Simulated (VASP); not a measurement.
# CdAg (P4/mmm) in VASP: a series of runs

The runs below take CdAg through single point, with PBEsol.

Everything below comes from runs of VASP 6.6.1. Logs are shortened: lines on timing, memory, paths and dates and some standing lists are left out, and cuts for length are marked.

## (1) The cell of the first run

The structure is tetragonal, space group P4/mmm (No. 123). Conventional cell: a = 3.497 Å, b = 3.497 Å, c = 3.247 Å, α = 90.00°, β = 90.00°, γ = 90.00°. Around Cd (site symmetry 4/mmm) lie 8 Ag at 2.96 Å and 2 Cd at 3.25 Å. Ag (site symmetry 4/mmm) is surrounded by 8 Cd at 2.96 Å and 2 Ag at 3.25 Å.

## (2) Single point, PBEsol (strain +0.050 along x and y, -0.025 along z, atoms carried along)

The input, INCAR:

```
PREC     = Accurate       # precision mode
ENCUT    = 520            # plane-wave cutoff, eV
EDIFF    = 1E-7           # SCF threshold, eV
ISMEAR   = 0              # smearing method
SIGMA    = 0.15           # smearing width, eV
LREAL    = F              # projectors in reciprocal space
LASPH    = T              # aspherical terms in the spheres
NELM     = 100            # most SCF steps
ALGO     = Fast           # electronic algorithm
ISIF     = 2              # what is computed and relaxed
LWAVE    = F              # write WAVECAR
LCHARG   = F              # write CHGCAR
GGA      = PS             # functional
NBANDS   = 18             # bands
```

The input, KPOINTS:

```
regular mesh
0
Gamma
  14 14 14
```

The input, POSCAR:

```
CdAg
1.0
    3.4965000000      0.0000000000      0.0000000000
    0.0000000000      3.4965000000      0.0000000000
    0.0000000000      0.0000000000      3.2467500000
Cd Ag
1 1
Direct
    0.5000000000      0.5000000000      0.5000000000
    0.0000000000      0.0000000000      0.0000000000
```

Potentials or basis: VASP PAW PBE potentials, release 64 (Cd, Ag).

Command:

```sh
> cat potpaw_PBE.64/Cd/POTCAR potpaw_PBE.64/Ag/POTCAR > POTCAR
> mpirun -np 1 vasp_std > vasp.out
```

OUTCAR:

```text
PREC = Accurate
   ENCUT = 520
   EDIFF = 1E-7
   ISMEAR = 0
   LREAL = F
   LASPH = T
   NELM = 100
   ISIF = 2
   GGA = PS

 ion  position               nearest neighbor table
   1  0.500  0.500  0.500-   2 2.96   2 2.96   2 2.96   2 2.96   2 2.96   2 2.96   2 2.96   2 2.96

   2  0.000  0.000  0.000-   1 2.96   1 2.96   1 2.96   1 2.96   1 2.96   1 2.96   1 2.96   1 2.96

  LATTYP: Found a simple tetragonal cell.
 ALAT       =     3.4965000000
 C/A-ratio  =     0.9285714286

  Lattice vectors:

 A1 = (   3.4965000000,   0.0000000000,   0.0000000000)
 A2 = (   0.0000000000,   3.4965000000,   0.0000000000)
 A3 = (   0.0000000000,   0.0000000000,   3.2467500000)

Analysis of symmetry for initial positions (statically):
=====================================================================
 Subroutine PRICEL returns:
 Original cell was already a primitive cell.

 Routine SETGRP: Setting up the symmetry group for a
 simple tetragonal supercell.

 Subroutine GETGRP returns: Found 16 space group operations
 (whereof 16 operations were pure point group operations)
 out of a pool of 16 trial point group operations.

The static configuration has the point symmetry D_4h.

Analysis of symmetry for dynamics (positions and initial velocities):
=====================================================================
 Subroutine PRICEL returns:
 Original cell was already a primitive cell.

 Routine SETGRP: Setting up the symmetry group for a
 simple tetragonal supercell.

 Subroutine GETGRP returns: Found 16 space group operations
 (whereof 16 operations were pure point group operations)
 out of a pool of 16 trial point group operations.

The dynamic configuration has the point symmetry D_4h.

 Subroutine INISYM returns: Found 16 space group operations
 (whereof 16 operations are pure point group operations),
 and found     1 'primitive' translations

----------------------------------------------------------------------------------------

                                     Primitive cell

  volume of cell :      39.6932

  direct lattice vectors                    reciprocal lattice vectors
     3.496500000  0.000000000  0.000000000     0.286000286  0.000000000  0.000000000
     0.000000000  3.496500000  0.000000000     0.000000000  0.286000286  0.000000000
     0.000000000  0.000000000  3.246750000     0.000000000  0.000000000  0.308000308

  length of vectors
     3.496500000  3.496500000  3.246750000     0.286000286  0.286000286  0.308000308

  position of ions in fractional coordinates (direct lattice)
     0.500000000  0.500000000  0.500000000
     0.000000000  0.000000000  0.000000000

  ion indices of the primitive-cell ions
   primitive index   ion index
                 1           1
                 2           2

----------------------------------------------------------------------------------------

 KPOINTS: regular mesh

Automatic generation of k-mesh.
 Grid dimensions read from file:
 generate k-points for:   14   14   14

 Generating k-lattice:

  Cartesian coordinates                     Fractional coordinates (reciprocal lattice)
     0.020428592  0.000000000  0.000000000     0.071428571  0.000000000  0.000000000
     0.000000000  0.020428592  0.000000000     0.000000000  0.071428571  0.000000000
     0.000000000  0.000000000  0.022000022     0.000000000  0.000000000  0.071428571

  Length of vectors
     0.020428592  0.020428592  0.022000022

  Shift w.r.t. Gamma in fractional coordinates (k-lattice)
     0.000000000  0.000000000  0.000000000

 Subroutine IBZKPT returns following result:
 ===========================================

 Found    288 irreducible k-points:

 Following reciprocal coordinates:
            Coordinates               Weight
  0.000000  0.000000  0.000000      1.000000
  0.071429  0.000000  0.000000      4.000000
  0.142857  0.000000  0.000000      4.000000
  0.214286  0.000000  0.000000      4.000000
  0.285714  0.000000  0.000000      4.000000
  0.357143  0.000000  0.000000      4.000000
[... 16 lines left out ...]
  0.285714  0.214286  0.000000      8.000000
  0.357143  0.214286  0.000000      8.000000
 [... further k-points ...]
   k-points           NKPTS =    288   k-points in BZ     NKDIM =    288   number of bands    NBANDS=     18
   number of dos      NEDOS =    301   number of ions     NIONS =      2
   total plane-waves  NPLWV =  18816
   dimension x,y,z NGX =    28 NGY =   28 NGZ =   24
   dimension x,y,z NGXF=    56 NGYF=   56 NGZF=   48
   ions per type =               1   1
   NGX,Y,Z   is equivalent  to a cutoff of  13.31, 13.31, 12.29 a.u.
   NGXF,Y,Z  is equivalent  to a cutoff of  26.63, 26.63, 24.58 a.u.
 SYSTEM =  unknown system
   PREC   = accura    normal or accurate (medium, high low for compatibility)
   ISTART =      0    job   : 0-new  1-cont  2-samecut
   ICHARG =      2    charge: 1-file 2-atom 10-const
   ISPIN  =      1    spin polarized calculation?
   LNONCOLLINEAR =      F non collinear calculations
   LSORBIT =      F    spin-orbit coupling
   LASPH  =      T    aspherical Exc in radial PAW
   ENCUT  =  520.0 eV  38.22 Ry    6.18 a.u.   6.50  6.50  6.04*2*pi/ulx,y,z
   NELM   =    100;   NELMIN=  2; NELMDL= -5     # of ELM steps
   EDIFF  = 0.1E-06   stopping-criterion for ELM
   LREAL  =      F    real-space projection
   EDIFFG = 0.1E-05   stopping-criterion for IOM
   NSW    =      0    number of steps for IOM
   IBRION =     -1    ionic relax: 0-MD 1-quasi-New 2-CG
   NFREE  =      0    steps in history (QN), initial steepest desc. (CG)
   ISIF   =      2    stress and relaxation
   ISYM   =      2    0-nonsym 1-usesym 2-fastsym
   POTIM  = 0.5000    time-step for ionic-motion
   TEBEG  =    0.0;   TEEND  =   0.0 temperature during run
   PSTRESS=    0.0 pullay stress
   NELECT =      23.0000    total number of electrons
   NUPDOWN=      -1.0000    fix difference up-down
   EMIN   =  10.00;   EMAX   =-10.00  energy-range for DOS
   EFERMI =   0.00;   METHOD = LEGACY
   ISMEAR =     0;   SIGMA  =   0.15  broadening in eV -4-tet -1-fermi 0-gaus
   EFERMI_NEDOS =   21; number of points for ismear=-14 and -15
   IALGO  =     68    algorithm
   IMIX   =      4    mixing-type and parameters
     AMIX     =   0.40;   BMIX     =  1.00
     AMIX_MAG =   1.60;   BMIX_MAG =  1.00
  volume/ion in A,a.u.               =      19.85       133.93
  Fermi-wavevector in a.u.,A,eV,Ry     =   1.364831  2.579156 25.344430  1.862763
  Thomas-Fermi vector in A             =   2.491112
   LORBIT       =      0    0 simple, 1 ext, 2 COOP (PROOUT), +10 PAW based schemes
   GGA     = PS    functional components
   LHFCALC =     F    Hartree Fock is set to
   AEXX    =    0.0000 exact exchange contribution
   IVDW    =     0    specifies the selected vdW correction
   LEPSILON=     F    determine dielectric tensor
   LRPA    =     F    only Hartree local field effects (RPA)
 non-spin polarized calculation
 RMM-DIIS sequential band-by-band and
 Gauss-broadening in eV      SIGMA  =   0.15
  energy-cutoff  :      520.00
  volume of cell :       39.69
 maximum number of plane-waves:      1100
 NGX is ok and might be reduce to    28
   NGX = 13   NGY = 13   NGZ = 13

 number of electron      23.0000002 magnetization

 Free energy of the ion-electron system (eV)
  ---------------------------------------------------
  ext. energy  EPLUGINS =         0.00000000
  ---------------------------------------------------
  free energy    TOTEN  =        -4.57850638 eV

  energy without entropy =       -4.57191844  energy(sigma->0) =       -4.57521241

 E-fermi :   4.9047     XC(G=0): -11.6166

 val. band max:        4.8924153146   @ k =   0.4286   0.2143   0.3571
 cond. band min:       4.9105953062   @ k =   0.1429   0.1429   0.3571
 fundamental gap:      0.0181799915
 Fermi energy:         4.9047266856

 k-point     1 :       0.0000    0.0000    0.0000
  band No.  band energies     occupation
      1      -4.2548      2.00000
      2      -4.1646      2.00000
      3      -3.6768      2.00000
      4      -3.5654      2.00000
      5      -3.5654      2.00000
      6      -3.3735      2.00000
[... 10 lines left out ...]
     17      16.3296      0.00000
     18      20.9526      0.00000

 k-point     2 :       0.0714    0.0000    0.0000
  band No.  band energies     occupation
      1      -4.2460      2.00000
      2      -4.1464      2.00000
      3      -3.6804      2.00000
      4      -3.5695      2.00000
      5      -3.5616      2.00000
      6      -3.3017      2.00000
[... 10 lines left out ...]
     17      16.3428      0.00000
     18      20.6266      0.00000

 k-point     3 :       0.1429    0.0000    0.0000
  band No.  band energies     occupation
      1      -4.2226      2.00000
      2      -4.0953      2.00000
      3      -3.6906      2.00000
      4      -3.5808      2.00000
      5      -3.5508      2.00000
      6      -3.0859      2.00000
[... 10 lines left out ...]
     17      16.4641      0.00000
     18      19.9048      0.00000

 k-point     4 :       0.2143    0.0000    0.0000
  band No.  band energies     occupation
      1      -4.1904      2.00000
      2      -4.0220      2.00000
      3      -3.7052      2.00000
      4      -3.5972      2.00000
      5      -3.5350      2.00000
      6      -2.7282      2.00000
[... 375 lines left out ...]
      4      -3.6384      2.00000
      5      -3.5535      2.00000
      6      -2.0731      2.00000
[... 10 lines left out ...]
     17      18.3473      0.00000
     18      18.7018      0.00000

 k-point    23 :       0.2857    0.2143    0.0000
  band No.  band energies     occupation
      1      -4.1174      2.00000
      2      -3.8824      2.00000
      3      -3.7782      2.00000
      4      -3.6587      2.00000
      5      -3.5677      2.00000
      6      -1.6279      2.00000
[... 10 lines left out ...]
     17      18.7684      0.00000
     18      19.2411      0.00000

 k-point    24 :       0.3571    0.2143    0.0000
  band No.  band energies     occupation
      1      -4.0975      2.00000
      2      -3.9239      2.00000
      3      -3.7005      2.00000
      4      -3.6756      2.00000
      5      -3.5822      2.00000
      6      -1.1505      2.00000
[... 10 lines left out ...]
     17      18.5939      0.00000
     18      18.8367      0.00000

 [... further k-points ...]
[... 5 lines left out ...]
  --------------------------------------------------------------------------------------
  -------------------------------------------------------------------------------------
  Total       -1.6661431     -1.6661431     -1.5158320      0.0000000      0.0000000      0.0000000
  in kB      -67.2522713    -67.2522713    -61.1851110      0.0000000      0.0000000      0.0000000
  external PRESSURE =     -65.2298845 kB  Pullay stress =       0.0000000 kB

 VOLUME and BASIS-vectors are now :
 -----------------------------------------------------------------------------
  energy-cutoff  :      520.00
  volume of cell :       39.69
      direct lattice vectors                 reciprocal lattice vectors
     3.496500000  0.000000000  0.000000000     0.286000286  0.000000000  0.000000000
     0.000000000  3.496500000  0.000000000     0.000000000  0.286000286  0.000000000
     0.000000000  0.000000000  3.246750000     0.000000000  0.000000000  0.308000308

 POSITION                                       TOTAL-FORCE (eV/Angst)
 -----------------------------------------------------------------------------------
      1.74825      1.74825      1.62338         0.000000      0.000000      0.000000
      0.00000      0.00000      0.00000         0.000000      0.000000      0.000000
 -----------------------------------------------------------------------------------
    total drift:                                0.000000      0.000000      0.000000

  FREE ENERGIE OF THE ION-ELECTRON SYSTEM (eV)
  ---------------------------------------------------
  free  energy   TOTEN  =        -4.5785063820 eV

  energy  without entropy=       -4.5719184383  energy(sigma->0) =       -4.57521241
```

Run time: 82 s. Hardware: 1 thread of Intel Xeon Platinum 8488C (Sapphire Rapids), shared host; peak memory 0.32 GiB.

What came out:

```
Free energy            : -4.5785 eV
Pressure               : -6.5 GPa
Band gap on the k mesh : none (metal or under the smearing width)
```

Levels at points of the mesh, in eV from the Fermi level:
```csv
k point,band 8,band 9,band 10,band 11,band 12,band 13,band 14,band 15,band 16,band 17
"(0.00, 0.00, 0.00)",-4.86,-4.18,-4.11,-4.11,4.24,4.24,6.26,8.24,9.75,11.42
"(0.50, 0.00, 0.00)",-4.77,-4.72,-4.54,-4.22,-2.97,8.97,9.40,10.17,10.82,11.03
"(0.50, 0.50, 0.00)",-4.19,-4.19,-4.00,-1.46,-1.46,0.68,1.17,11.78,12.49,12.49
"(0.00, 0.00, 0.50)",-4.80,-4.80,-4.34,-4.02,-2.33,9.61,9.61,9.98,9.98,10.32
"(0.50, 0.00, 0.50)",-4.32,-4.25,-3.84,-1.16,-1.01,1.32,1.89,10.27,11.11,11.19
"(0.50, 0.50, 0.50)",-5.35,-3.96,-3.80,2.09,3.68,3.82,4.12,4.13,4.13,4.30
```

Caveat: the PAW data sets were made with another functional, which shifts forces and pressure a little.

(Part 1 of 2 ends here.)
